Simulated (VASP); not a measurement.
# Th8HCl32 (a cell with a defect) in VASP: single point with PBEsol

Aim: the single point of Th8HCl32 (a cell with a defect) with PBEsol.

Program: VASP 6.6.1. These are calculated values, not measurements. Logs are shortened: lines on timing, memory, paths and dates and some standing lists are left out, and cuts for length are marked.

## (1) The cell of the first run

The cell holds a defect, 41 atoms: a = 11.295 Å, b = 11.295 Å, c = 11.947 Å, α = 58.07°, β = 58.07°, γ = 63.86°.

## (2) Single point, PBEsol, collinear spin

Input file INCAR:

```
  PREC = Accurate
  ENCUT = 520
  EDIFF = 1E-6
  ISMEAR = -1
  SIGMA = 0.01
  LREAL = Auto
  LASPH = True
  NELM = 150
  ALGO = Normal
  ISIF = 2
  LWAVE = False
  LCHARG = True
  ISPIN = 2
  MAGMOM = 0.02 0.09 0.04 0.09 0.03 0.15 0.16 0.03 0 0 0.01 0 0 0 0 0 0 0 0 0 0 0 0 0.01 0 0 0 0 0 0.01 0 0 0 0 0 0 0.01 0 0 0 0.06
  LORBIT = 11
  NUPDOWN = 1.0
  LMAXMIX = 6
  GGA = PS
  LELF = True
  LVHAR = True
  NBANDS = 190
  NCORE = 4
```

Input file KPOINTS:

```
Automatic mesh
0
Gamma
  1 1 1
  0.25 0.25 0.25
```

Input file POSCAR:

```
Th8HCl32
1.0
    0.0000000000      8.4476386511      7.4970672084
    8.4476386511      0.0000000000      7.4970672084
    8.4476386511      8.4476386511      0.0000000000
Th Cl H
8 32 1
Direct
    0.1267885735      0.6258734919      0.8734890658
    0.3770761410      0.8697900661      0.1229758916
    0.6280444215      0.1254645942      0.3730459094
    0.8838069444      0.3761065396      0.6235040448
    0.0045294536     -0.0019158086      0.0000141109
    0.2527404533      0.2524880191      0.2489389499
    0.4999920942      0.5005521366      0.4974853310
    0.7549884817      0.7486951724      0.7462580172
    0.1240259231      0.8013272604      0.1942988319
    0.3753233383      0.0544501849      0.4416366204
    0.6152573983      0.3015502962      0.7048724755
    0.8720959068      0.5563870232      0.9436755128
    0.2466848474      0.4317153156      0.7527021276
    0.4995039794      0.6764224965      0.0030335338
    0.7501643765      0.9288686616      0.2551094681
    0.9965718431      0.1828841045      0.5030259569
    0.1359236535      0.4449326944      0.3690999792
    0.3838786252      0.6919106203      0.6212568001
    0.6336577758      0.9409566006      0.8706381476
    0.8819192366      0.1962724762      0.1159698656
    0.0079884117      0.8195643284      0.6774627776
    0.2577742698      0.0699046575      0.9298409518
    0.5094912859      0.3187185470      0.1763673656
    0.7552150362      0.5643798682      0.4340170625
    0.0778538467      0.2524979649      0.7426305934
    0.3211801698      0.5059654719      0.9939468932
    0.5686736432      0.7577717309      0.2452228712
    0.8238578732      0.0034561819      0.4920629585
    0.1965532602      0.8804239935      0.8030469930
    0.4492609133      0.1394006299      0.0396301926
    0.6983949936      0.3785235285      0.3042048692
    0.9531129972      0.6279342082      0.5531007796
    0.0599520926      0.3696575769      0.1266401688
    0.3090162695      0.6165106442      0.3758770436
    0.5566586590      0.8720567545      0.6303090288
    0.8100711595      0.1216749378      0.8778394633
    0.1886860190      0.9978136567      0.3128870188
    0.4343186068      0.2438744596      0.5695283288
    0.6819219332      0.4966813085      0.8152515523
    0.9325275852      0.7456881970      0.0688732828
    0.5319225315      0.2220917554      0.8716181597
```

Potentials or basis: VASP PAW PBE potentials, release 64 (Th, Cl, H).

Started as:

```console
cat potpaw_PBE.64/Th/POTCAR potpaw_PBE.64/Cl/POTCAR potpaw_PBE.64/H/POTCAR > POTCAR
mpirun -np 4 vasp_std > vasp.out
```

OUTCAR:

```text
PREC = Accurate
   ENCUT = 520
   EDIFF = 1E-6
   ISMEAR = -1
   LREAL = Auto
   LASPH = True
   NELM = 150
   ISIF = 2
   ISPIN = 2
   LORBIT = 11
   NUPDOWN = 1.0
   GGA = PS

 ion  position               nearest neighbor table
   1  0.127  0.626  0.873-  26 2.72  13 2.72  21 2.72  40 2.72  29 2.89  12 2.89  33 2.89  18 2.89

   2  0.377  0.870  0.123-  14 2.70  22 2.71  27 2.72  37 2.72   9 2.86  34 2.87  19 2.90  30 3.01

   3  0.628  0.125  0.373-  15 2.72  28 2.72  38 2.72  23 2.72  31 2.88  10 2.88  35 2.90  20 2.90
[... 9 lines left out ...]
   8  0.755  0.749  0.746-  35 2.71  32 2.71  12 2.72  19 2.73  21 2.88  39 2.89  28 2.89  14 2.91

   9  0.124  0.801  0.194-   5 2.71   2 2.86
  10  0.375  0.054  0.442-   6 2.72   3 2.88
  11  0.615  0.302  0.705-  41 1.59   7 2.80   4 3.02
  12  0.872  0.556  0.944-   8 2.72   1 2.89
  13  0.247  0.432  0.753-   1 2.72   7 2.88
  14  0.500  0.676  0.003-   2 2.70   8 2.91
  15  0.750  0.929  0.255-   3 2.72   5 2.89
  16  0.997  0.183  0.503-   4 2.72   6 2.90
  17  0.136  0.445  0.369-   6 2.70   4 2.87
[... 10 lines left out ...]
  28  0.824  0.003  0.492-   3 2.72   8 2.89
  29  0.197  0.880  0.803-   5 2.72   1 2.89
  30  0.449  0.139  0.040-  41 1.61   6 2.80   2 3.01
  31  0.698  0.379  0.304-   7 2.72   3 2.88
  32  0.953  0.628  0.553-   8 2.71   4 2.85
  33  0.060  0.370  0.127-   6 2.72   1 2.89
  34  0.309  0.617  0.376-   7 2.70   2 2.87
  35  0.557  0.872  0.630-   8 2.71   3 2.90
  36  0.810  0.122  0.878-   5 2.73   4 2.89
  37  0.189  0.998  0.313-   2 2.72   6 2.88
  38  0.434  0.244  0.570-   3 2.72   7 2.88
  39  0.682  0.497  0.815-   4 2.71   8 2.89
  40  0.933  0.746  0.069-   1 2.72   5 2.88
  41  0.532  0.222  0.872-  11 1.59  30 1.61

  LATTYP: Found a body centered tetragonal cell.
 ALAT       =    11.9467651504
 C/A-ratio  =     1.2550790300

  Lattice vectors:

 A1 = (   0.0000000000,  -8.4476386511,  -7.4970672084)
 A2 = (   0.0000000000,   8.4476386511,  -7.4970672084)
 A3 = (   8.4476386511,   0.0000000000,   7.4970672084)

Analysis of symmetry for initial positions (statically):
=====================================================================
 Subroutine PRICEL returns:
 Original cell was already a primitive cell.

 Routine SETGRP: Setting up the symmetry group for a
 body centered tetragonal supercell.

 Subroutine GETGRP returns: Found  1 space group operations
 (whereof  1 operations were pure point group operations)
 out of a pool of 16 trial point group operations.

The static configuration has the point symmetry C_1 .

Analysis of symmetry for dynamics (positions and initial velocities):
=====================================================================
 Subroutine PRICEL returns:
 Original cell was already a primitive cell.

 Routine SETGRP: Setting up the symmetry group for a
 body centered tetragonal supercell.

 Subroutine GETGRP returns: Found  1 space group operations
 (whereof  1 operations were pure point group operations)
 out of a pool of 16 trial point group operations.

The dynamic configuration has the point symmetry C_1 .

Analysis of structural, dynamic, and magnetic symmetry:
=====================================================================
 Subroutine PRICEL returns:
 Original cell was already a primitive cell.

 Routine SETGRP: Setting up the symmetry group for a
 body centered tetragonal supercell.

 Subroutine GETGRP returns: Found  1 space group operations
 (whereof  1 operations were pure point group operations)
 out of a pool of 16 trial point group operations.

The overall configuration has the point symmetry C_1 .

 Subroutine INISYM returns: Found  1 space group operations
 (whereof  1 operations are pure point group operations),
[... 131 lines left out ...]
  0.250000  0.250000  0.250000      2.000000
  0.250000  0.000000  0.000000      2.000000
  0.000000  0.000000 -0.250000      2.000000
  0.000000  0.250000  0.000000      2.000000
   k-points           NKPTS =      4   k-points in BZ     NKDIM =      4   number of bands    NBANDS=    190
   number of dos      NEDOS =    301   number of ions     NIONS =     41
   total plane-waves  NPLWV = 635040
   dimension x,y,z NGX =    84 NGY =   84 NGZ =   90
   dimension x,y,z NGXF=   168 NGYF=  168 NGZF=  180
   ions per type =               8  32   1
   NGX,Y,Z   is equivalent  to a cutoff of  12.36, 12.36, 12.52 a.u.
   NGXF,Y,Z  is equivalent  to a cutoff of  24.73, 24.73, 25.05 a.u.
 SYSTEM =  unknown system
   PREC   = accura    normal or accurate (medium, high low for compatibility)
   ISTART =      0    job   : 0-new  1-cont  2-samecut
   ICHARG =      2    charge: 1-file 2-atom 10-const
   ISPIN  =      2    spin polarized calculation?
   LNONCOLLINEAR =      F non collinear calculations
   LSORBIT =      F    spin-orbit coupling
   LASPH  =      T    aspherical Exc in radial PAW
   ENCUT  =  520.0 eV  38.22 Ry    6.18 a.u.  21.00 21.00 22.21*2*pi/ulx,y,z
   NELM   =    150;   NELMIN=  2; NELMDL= -5     # of ELM steps
   EDIFF  = 0.1E-05   stopping-criterion for ELM
   LREAL  =      T    real-space projection
   EDIFFG = 0.1E-04   stopping-criterion for IOM
   NSW    =      0    number of steps for IOM
   IBRION =     -1    ionic relax: 0-MD 1-quasi-New 2-CG
   NFREE  =      0    steps in history (QN), initial steepest desc. (CG)
   ISIF   =      2    stress and relaxation
   ISYM   =      2    0-nonsym 1-usesym 2-fastsym
   POTIM  = 0.5000    time-step for ionic-motion
   TEBEG  =    0.0;   TEEND  =   0.0 temperature during run
   PSTRESS=    0.0 pullay stress
   NELECT =     321.0000    total number of electrons
   NUPDOWN=       1.0000    fix difference up-down
   EMIN   =  10.00;   EMAX   =-10.00  energy-range for DOS
   EFERMI =   0.00;   METHOD = LEGACY
   ISMEAR =    -1;   SIGMA  =   0.01  broadening in eV -4-tet -1-fermi 0-gaus
   EFERMI_NEDOS =   21; number of points for ismear=-14 and -15
   IALGO  =     38    algorithm
   IMIX   =      4    mixing-type and parameters
     AMIX     =   0.40;   BMIX     =  1.00
     AMIX_MAG =   1.60;   BMIX_MAG =  1.00
  volume/ion in A,a.u.               =      26.10       176.12
  Fermi-wavevector in a.u.,A,eV,Ry     =   1.095921  2.070990 16.341173  1.201042
  Thomas-Fermi vector in A             =   2.232253
   LORBIT       =     11    0 simple, 1 ext, 2 COOP (PROOUT), +10 PAW based schemes
   GGA     = PS    functional components
   LHFCALC =     F    Hartree Fock is set to
   AEXX    =    0.0000 exact exchange contribution
   IVDW    =     0    specifies the selected vdW correction
   LEPSILON=     F    determine dielectric tensor
   LRPA    =     F    only Hartree local field effects (RPA)
 spin polarized calculation
  energy-cutoff  :      520.00
  volume of cell :     1070.02
 maximum number of plane-waves:     28795
 NGX is ok and might be reduce to    84
   NGX = 41   NGY = 41   NGZ = 45

 number of electron     320.9999991 magnetization       0.9999856

 Free energy of the ion-electron system (eV)
  ---------------------------------------------------
  ext. energy  EPLUGINS =         0.00000000
  ---------------------------------------------------
  free energy    TOTEN  =      -216.10808106 eV

  energy without entropy =     -216.10806732  energy(sigma->0) =     -216.10807419

 E-fermi :   1.5386     XC(G=0):  -9.0242

 val. band max:        5.1528027276   @ k =   0.2500   0.0000   0.0000
 cond. band min:       5.3241079747   @ k =   0.0000   0.0000  -0.2500
 fundamental gap:      0.1713052471
 Fermi energy:         5.2444208551

 spin component 1

 k-point     1 :       0.2500    0.2500    0.2500
  band No.  band energies     occupation
      1     -36.5345      1.00000
      2     -36.5320      1.00000
      3     -36.4877      1.00000
      4     -36.4688      1.00000
      5     -36.4321      1.00000
      6     -36.4260      1.00000
[... 689 lines left out ...]
    171       5.4575      0.00000
    172       5.4692      0.00000
 Fermi energy:         1.5385838509

 spin component 2

 k-point     1 :       0.2500    0.2500    0.2500
  band No.  band energies     occupation
      1     -36.5182      1.00000
      2     -36.5159      1.00000
      3     -36.4743      1.00000
      4     -36.4500      1.00000
      5     -36.3789      1.00000
      6     -36.3720      1.00000
[... 689 lines left out ...]
    171       5.4954      0.00000
    172       5.5047      0.00000
 [bands above 172 left out]

------------------------ aborting loop because EDIFF is reached ----------------------------------------

  FORCE on cell =-STRESS in cart. coord.  units (eV):
  Direction    XX          YY          ZZ          XY          YZ          ZX
  --------------------------------------------------------------------------------------
  -------------------------------------------------------------------------------------
  Total        0.9609197      1.0573460     -1.7060484     -0.0969598      0.6525840      0.6849021
  in kB        1.4388173      1.5831995     -2.5545233     -0.1451811      0.9771359      1.0255268
  external PRESSURE =       0.1558311 kB  Pullay stress =       0.0000000 kB

 VOLUME and BASIS-vectors are now :
 -----------------------------------------------------------------------------
  energy-cutoff  :      520.00
  volume of cell :     1070.02
      direct lattice vectors                 reciprocal lattice vectors
     0.000000000  8.447638651  7.497067208    -0.059188138  0.059188138  0.066692746
     8.447638651  0.000000000  7.497067208     0.059188138 -0.059188138  0.066692746
     8.447638651  8.447638651  0.000000000     0.059188138  0.059188138 -0.066692746

 POSITION                                       TOTAL-FORCE (eV/Angst)
 -----------------------------------------------------------------------------------
     12.66607      8.44998      5.64276         0.004592      0.008278     -0.002383
      8.38653      4.22426      9.34784        -0.027049      0.138831      0.019670
      4.21124      8.45685      5.64911         0.000670     -0.011548      0.001186
      8.44435     12.73322      9.44566        -0.149805      0.005218     -0.023915
      8.43157      0.03838      7.51666         0.022827     -0.136202     -0.015689
      4.23587      4.23801      3.78773         0.070162     -0.011671     -0.020408
[... 33 lines left out ...]
      6.88112      8.45947     12.58170        -0.034166      0.004156      0.045263
      9.23927     11.85660      5.65290         0.003076     -0.009198      0.000349
 -----------------------------------------------------------------------------------
    total drift:                                0.000004     -0.000726      0.000087

  FREE ENERGIE OF THE ION-ELECTRON SYSTEM (eV)
  ---------------------------------------------------
  free  energy   TOTEN  =      -216.1080810576 eV

  energy  without entropy=     -216.1080673151  energy(sigma->0) =     -216.10807419

 total charge

# of ion       s       p       d       f       tot
--------------------------------------------------
    1        2.101   5.864   0.805   0.464   9.234
    2        2.099   5.857   0.787   0.515   9.258
    3        2.101   5.863   0.800   0.473   9.235
    4        2.100   5.857   0.787   0.514   9.257
    5        2.101   5.863   0.798   0.471   9.232
    6        2.095   5.850   0.783   0.531   9.259
[... 33 lines left out ...]
   40        1.593   3.519   0.000   0.000   5.112
   41        0.425   0.039   0.000   0.000   0.465
--------------------------------------------------
tot         68.183 159.564   6.340   3.970 238.056

 magnetization (x)

# of ion       s       p       d       f       tot
--------------------------------------------------
    1        0.001   0.000   0.013   0.015   0.029
    2        0.001   0.002   0.009   0.085   0.097
    3        0.001   0.001   0.009   0.026   0.036
    4        0.001   0.002   0.009   0.084   0.095
    5        0.001   0.001   0.006   0.023   0.030
    6        0.001   0.003   0.035   0.136   0.175
[... 33 lines left out ...]
   40       -0.000  -0.001   0.000   0.000  -0.001
   41        0.046   0.000   0.000   0.000   0.046
--------------------------------------------------
tot          0.058  -0.021   0.123   0.528   0.689
```

Run time: 27 min. Hardware: 4 MPI ranks of Intel Xeon Platinum 8259CL at 2.50GHz (Skylake/Cascade Lake), shared host; peak memory 0.7 GiB.

Results:

* Free energy: -216.1081 eV
* Pressure: 0.0 GPa
* Largest force: 0.153 eV/Å
* Net moment: 1.00 μB per cell
* Site moments: Th +0.03, +0.10, +0.04, +0.17, +0.18 (each value once); Cl -0.00, +0.00 (each value once); H +0.05 μB
* Valence electrons inside the program's atomic spheres: Th 9.23, 9.26 (each value once); Cl 5.12, 5.11 (each value once); H 0.47

Forces on the atoms (eV/Å):
```
Th   0.005  0.008 -0.002
Th  -0.027  0.139  0.020
Th   0.001 -0.012  0.001
Th  -0.150  0.005 -0.024
Th   0.023 -0.136 -0.016
Th   0.070 -0.012 -0.020
Th   0.009 -0.061  0.042
Th   0.152 -0.021  0.000
Cl   0.003 -0.083  0.063
Cl   0.009 -0.019  0.039
Cl   0.055  0.078 -0.040
Cl  -0.010 -0.057  0.040
Cl   0.030  0.020  0.028
Cl   0.008 -0.008  0.065
Cl  -0.006  0.005  0.040
Cl   0.032 -0.005  0.037
Cl  -0.016 -0.006 -0.055
Cl   0.001 -0.008 -0.035
Cl  -0.048 -0.007 -0.032
Cl  -0.054  0.020 -0.046
Cl  -0.005  0.028 -0.036
Cl  -0.009  0.025 -0.072
Cl  -0.008  0.054 -0.034
Cl  -0.001  0.039 -0.053
Cl   0.010 -0.010 -0.059
Cl  -0.019 -0.035 -0.028
Cl   0.001 -0.030 -0.036
Cl  -0.008  0.008 -0.034
Cl   0.054  0.007 -0.039
Cl  -0.072 -0.041  0.042
Cl   0.026 -0.008 -0.043
Cl   0.085 -0.003 -0.064
Cl   0.004 -0.006  0.034
Cl   0.009  0.024  0.051
Cl  -0.020  0.059  0.045
Cl   0.003  0.043  0.035
Cl  -0.034 -0.002  0.034
Cl  -0.045  0.005  0.029
Cl  -0.028  0.012  0.076
Cl  -0.034  0.004  0.045
H    0.003 -0.009  0.000
```

Stress tensor (GPa, compression positive):
```
 0.14 -0.01  0.10
-0.01  0.16  0.10
 0.10  0.10 -0.26
```

Caveat: the PAW data sets were made with another functional, which shifts forces and pressure a little; spin-orbit coupling is left out, which moves the levels of the heavy elements; the total moment is fixed, so each spin has its own Fermi level and the state may be an excited one.
